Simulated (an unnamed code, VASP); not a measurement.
# Cross-check of SnSe between VASP and the unnamed code, part 2 of 2

One calculation is typed for both programs; each brings its own data sets. How far apart do they land? The cell is taken from a series of runs on this material, whose earlier steps may have relaxed, scaled, displaced or heated it; both programs get it as it stands.

VASP 6.6.1 and the unnamed code.

So far: The structure; VASP: relaxation of cell and atoms, LDA; the unnamed code: relaxation of cell and atoms, LDA; Differences.

In doubt: the program warns that the response may not be converged on this k-mesh (step 6), which bears on dielectric and field responses.

### Step 5. VASP: zone-centre phonons, BLYP

Level of this step: BLYP; plane waves and PAW (Sn_d, Se) (VASP).

Second derivatives magnify differences that forces hide, and they need a tight electronic threshold.

Input file INCAR:

```
SYSTEM = SnSe
PREC = Accurate
ENCUT = 500
EDIFF = 1E-08
NELM = 120
ISMEAR = 0
SIGMA = 0.01
LREAL = .FALSE.
ALGO = Normal
GGA = B5
ALDAX = 1
AGGAX = 1
AGGAC = 1
ALDAC = 0
NBANDS = 16
LORBIT = 11
LWAVE = .FALSE.
LCHARG = .FALSE.
ISIF = 2
IBRION = 8
LEPSILON = .TRUE.
LASPH = .TRUE.
GGA_COMPAT = .FALSE.
KPAR = 2
```

Input file POSCAR:

```
SnSe
1.0
    0.0000000000      3.1048777409      3.1048777409
    3.1048777409      0.0000000000      3.1048777409
    3.1048777409      3.1048777409      0.0000000000
Sn Se
1 1
Direct
    0.0000000000      0.0000000000      0.0000000000
    0.5000000000      0.5000000000      0.5000000000
```

Input file KPOINTS:

```
Automatic mesh
0
Gamma
8 8 8
0 0 0
```

The projector-augmented-wave data sets are Sn_d and Se (PBE family, release 64).

Command:

```bash
$ mpirun -np 2 vasp_std
```

Output:

```text
[banner, memory and clock lines left out]
running    2 mpi-ranks, on    1 nodes
[...]
|                                                                             |
|               ----> ADVICE to this user running VASP <----                  |
|                                                                             |
|     You enforced a specific xc type in the INCAR file but a different       |
|     [... a line on the potential file left out ...]
|     I HOPE YOU KNOW WHAT YOU ARE DOING!                                     |
|                                                                             |

 LDA part: xc-table for (Slater(with rela. corr.)+VWN5), standard interpolation
 POSCAR, INCAR and KPOINTS ok, starting setup
[...]
entering main loop
       N       E                     dE             d eps       ncg     rms          rms(c)
DAV:   1     0.129547472983E+03    0.12955E+03   -0.96210E+03   928   0.141E+03
DAV:   2     0.434437166274E+01   -0.12520E+03   -0.12172E+03  1000   0.356E+02
[...]
RMM:  14    -0.220221467706E+00   -0.31438E-08    0.38214E-08  3187   0.253E-05    0.496E-07
 first order change of Fermi-energy   0.35267E-04
 force on displaced ion       1 direction 1 :   1.297   0.000   0.000
 Born effective charge ion    1 direction 1 :  25.078   0.000   0.000
 Linear response progress:
  Degree of freedom:   2/  2
       N       E                     dE             d eps       ncg     rms          rms(c)
RMM:   1    -0.853749191765E-01   -0.85375E-01    0.94422E-02  3873   0.119E+00
RMM:   2    -0.856558123721E-01   -0.28089E-03   -0.20003E-03  3418   0.215E-01    0.592E-02
RMM:   3    -0.860858940065E-01   -0.43008E-03   -0.17194E-04  3535   0.625E-02    0.321E-02
RMM:   4    -0.866162930318E-01   -0.53040E-03   -0.59234E-05  3470   0.386E-02    0.865E-03
[...]
RMM:  10    -0.866979711195E-01   -0.61615E-07    0.12459E-08  3701   0.644E-05    0.169E-05
RMM:  11    -0.866980087680E-01   -0.37648E-07   -0.67510E-08  3645   0.260E-05    0.241E-06
RMM:  12    -0.866980173054E-01   -0.85375E-08   -0.69837E-09  3074   0.162E-05    0.374E-07
 first order change of Fermi-energy   0.35813E-03
 force on displaced ion       2 direction 1 :   1.327   0.000   0.000
 Born effective charge ion    2 direction 1 : -25.079   0.000   0.000
 Born effective charges drift removed
 Linear response finished
```

From OUTCAR (step 5):

```text
  Total        0.0696498      0.0696498      0.0696498      0.0000000      0.0000000     -0.0000000
  in kB        1.8640890      1.8640890      1.8640890      0.0000000      0.0000000     -0.0000000
  external PRESSURE =       1.8640890 kB  Pullay stress =       0.0000000 kB

 POSITION                                       TOTAL-FORCE (eV/Angst)
 -----------------------------------------------------------------------------------
      0.00000      0.00000      0.00000        -0.000000      0.000000     -0.000000
      3.10488      3.10488      3.10488         0.000000     -0.000000      0.000000
 -----------------------------------------------------------------------------------
    total drift:                                0.000000     -0.000000     -0.000000

 MACROSCOPIC STATIC DIELECTRIC TENSOR (including local field effects in DFT)
 ------------------------------------------------------
        1584.638604     0.000000     0.000000
          -0.000000  1584.638604     0.000000
          -0.000000     0.000000  1584.638604
 ------------------------------------------------------

 MACROSCOPIC STATIC DIELECTRIC TENSOR IONIC CONTRIBUTION
 ------------------------------------------------------
           0.000000     0.000000     0.000000
           0.000000     0.000000     0.000000
           0.000000     0.000000     0.000000
 ------------------------------------------------------

[... 1 part as in an earlier step ...]

[... 1 further part left out ...]
```

With a direct gap this small, the dielectric response converges slowly with the mesh, so tensor and charges are uncertain; a mesh that holds the point of the least gap tends to give too large a tensor. With imaginary modes the cell is no minimum, so the ionic parts of its dielectric, piezoelectric and elastic tensors have no meaning.

### Step 6. The unnamed code: zone-centre phonons, BLYP

The same cell, functional (in two slightly different forms) and mesh now go to the unnamed code, which takes its cutoff from its data sets.

The cell is taken from a series of runs on this material, whose earlier steps may have relaxed, scaled, displaced or heated it; both programs get it as it stands.

Input file input.yaml:

```yaml
crystal:
  lattice:
    - [0.0, 3.1048777409, 3.1048777409]
    - [3.1048777409, 0.0, 3.1048777409]
    - [3.1048777409, 3.1048777409, 0.0]
  atoms:
    - { symbol: Sn, position: [0.0, 0.0, 0.0] }
    - { symbol: Se, position: [0.5, 0.5, 0.5] }
kpoints:
  mp_grid: { grid: [8, 8, 8] }
hamiltonian:
  xc: blyp
  pseudopotentials: { kind: nc }
scf:
  occupations: { method: fixed }
output:
  eigenvalues: true
phonons:
  method: dfpt
  qmesh: [2, 2, 2]
  temperatures: { t_max: 1000, t_step: 50 }
  qpath:
    path:
      - [[0.0, 0.0, 0.0], [0.5, 0.0, 0.5], [0.625, 0.25, 0.625]]
      - [[0.375, 0.375, 0.75], [0.0, 0.0, 0.0], [0.5, 0.5, 0.5], [0.5, 0.25, 0.75], [0.5, 0.0, 0.5]]
    npoints: 10
```

Command:

```bash
$ dft run input.yaml --threads 4 --pin off --max-ram 7168MiB --backend cpu --events-out ev --progress --plain --runs-dir out
```

Output:

```text
[...]
Crystal: 2 atoms, lattice volume = 59.864 Å³
Basis set: ecut = 1170.089609 eV, 5521 PW (Γ), exchange–correlation on 100×100×100 points (8 copies of the dense FFT grid, shifted against one another)
Bands: 19, of which v1, the nominal top of the filled ones, is band 15 counted from 1 (14 counted from 0)
Symmetry: 48 space group operations
k-points: 29 of 512
[...]
largest difference from the sums on the solved wave vectors: F 6.81e-2 eV, S 1.01e-4 and C_V 3.26e-5 eV/K
  zero-point energy: 0.018209 eV/cell   skipped modes (ω ≤ 0): 451, of them read as no rigid motion or as one in doubt: 448 (2.254e0 modes/cell left out, lowest -214.68 cm⁻¹)   left out of the sums: 3.76e-1 of the cell's modes: C_V's classical limit lies that fraction below 3 k_B per atom; for a crystal, a wire or a layer, F and S can be off by more, and a phonons.interpolated_qmesh denser along its periods is the remedy for the sampling
[key lines of the parts left out:]
SCF converged after 9 iterations
Free energy (F): -5499.149251 eV
Fermi energy:    8.627149 eV
```

Elapsed: 5.1 min, on 4 threads of Arm Neoverse V2, shared host.

### Step 7. Comparison

What differs besides the data sets and the points named for the pairs above, as far as they apply: VASP's run holds the zone centre alone; the data sets hold 30 valence electrons in the unnamed code (on its NC files) and 20 in VASP; the cutoff is 1170.09 eV in the unnamed code and 500 eV in VASP. Total energies have different zeros and are not compared.

Both answers:

| quantity | unnamed code | VASP | difference |
| --- | --- | --- | --- |
| optical mode 1 to 3 (imaginary, printed as negative) (cm⁻¹) | -154.6 | -86.8 | -67.7 |

Not compared: the dielectric constant (VASP's run gives none, or none that is converged on this mesh at a gap this small). Our record labels this cell a metal in the unnamed code alone; each run is judged by its own test, so with a small gap or wide smearing the label says little about the levels. Modes are paired by rising frequency, not by their patterns, so a pair may set unlike modes beside each other; they are those without the splitting of longitudinal modes.

### Step 8. Summary of results

```json
{
  "difference in volume (relaxation of cell and atoms, LDA)": "-0.25 %",
  "r.m.s. difference of the optical zone-centre modes, each program's sorted by frequency (zone-centre phonons, BLYP)": "68 cm⁻¹"
}
```

In words: The difference in volume is -0.25 % (relaxation of cell and atoms, LDA), within the 1.2 % picked in this series as the mark of a large difference, as far as the stopping tolerances let one tell. The data sets hold unlike numbers of valence electrons (30 in the unnamed code and 20 in VASP), so part of the differences may come from the potentials. What causes the difference of the zone-centre phonons, BLYP pair stays open here. 1 further pair of this series is not shown here. How closely two codes agree says nothing of how well the functional describes the real material.

[Lines on the potential files, build, host, timing and source positions are cut from VASP's logs without a mark.]

[Logs are printed without paths, hosts, clocks, repeated set-up lines and the standing remarks that a program may print on its own settings, such as how far it seeks lower states.]

[Hosts, paths, dates, database ids (printed as entryN), source tags and the programs' standing remarks are cut or masked in the printed files.]

[VASP runs that did not converge can be left out without a line of their own.]
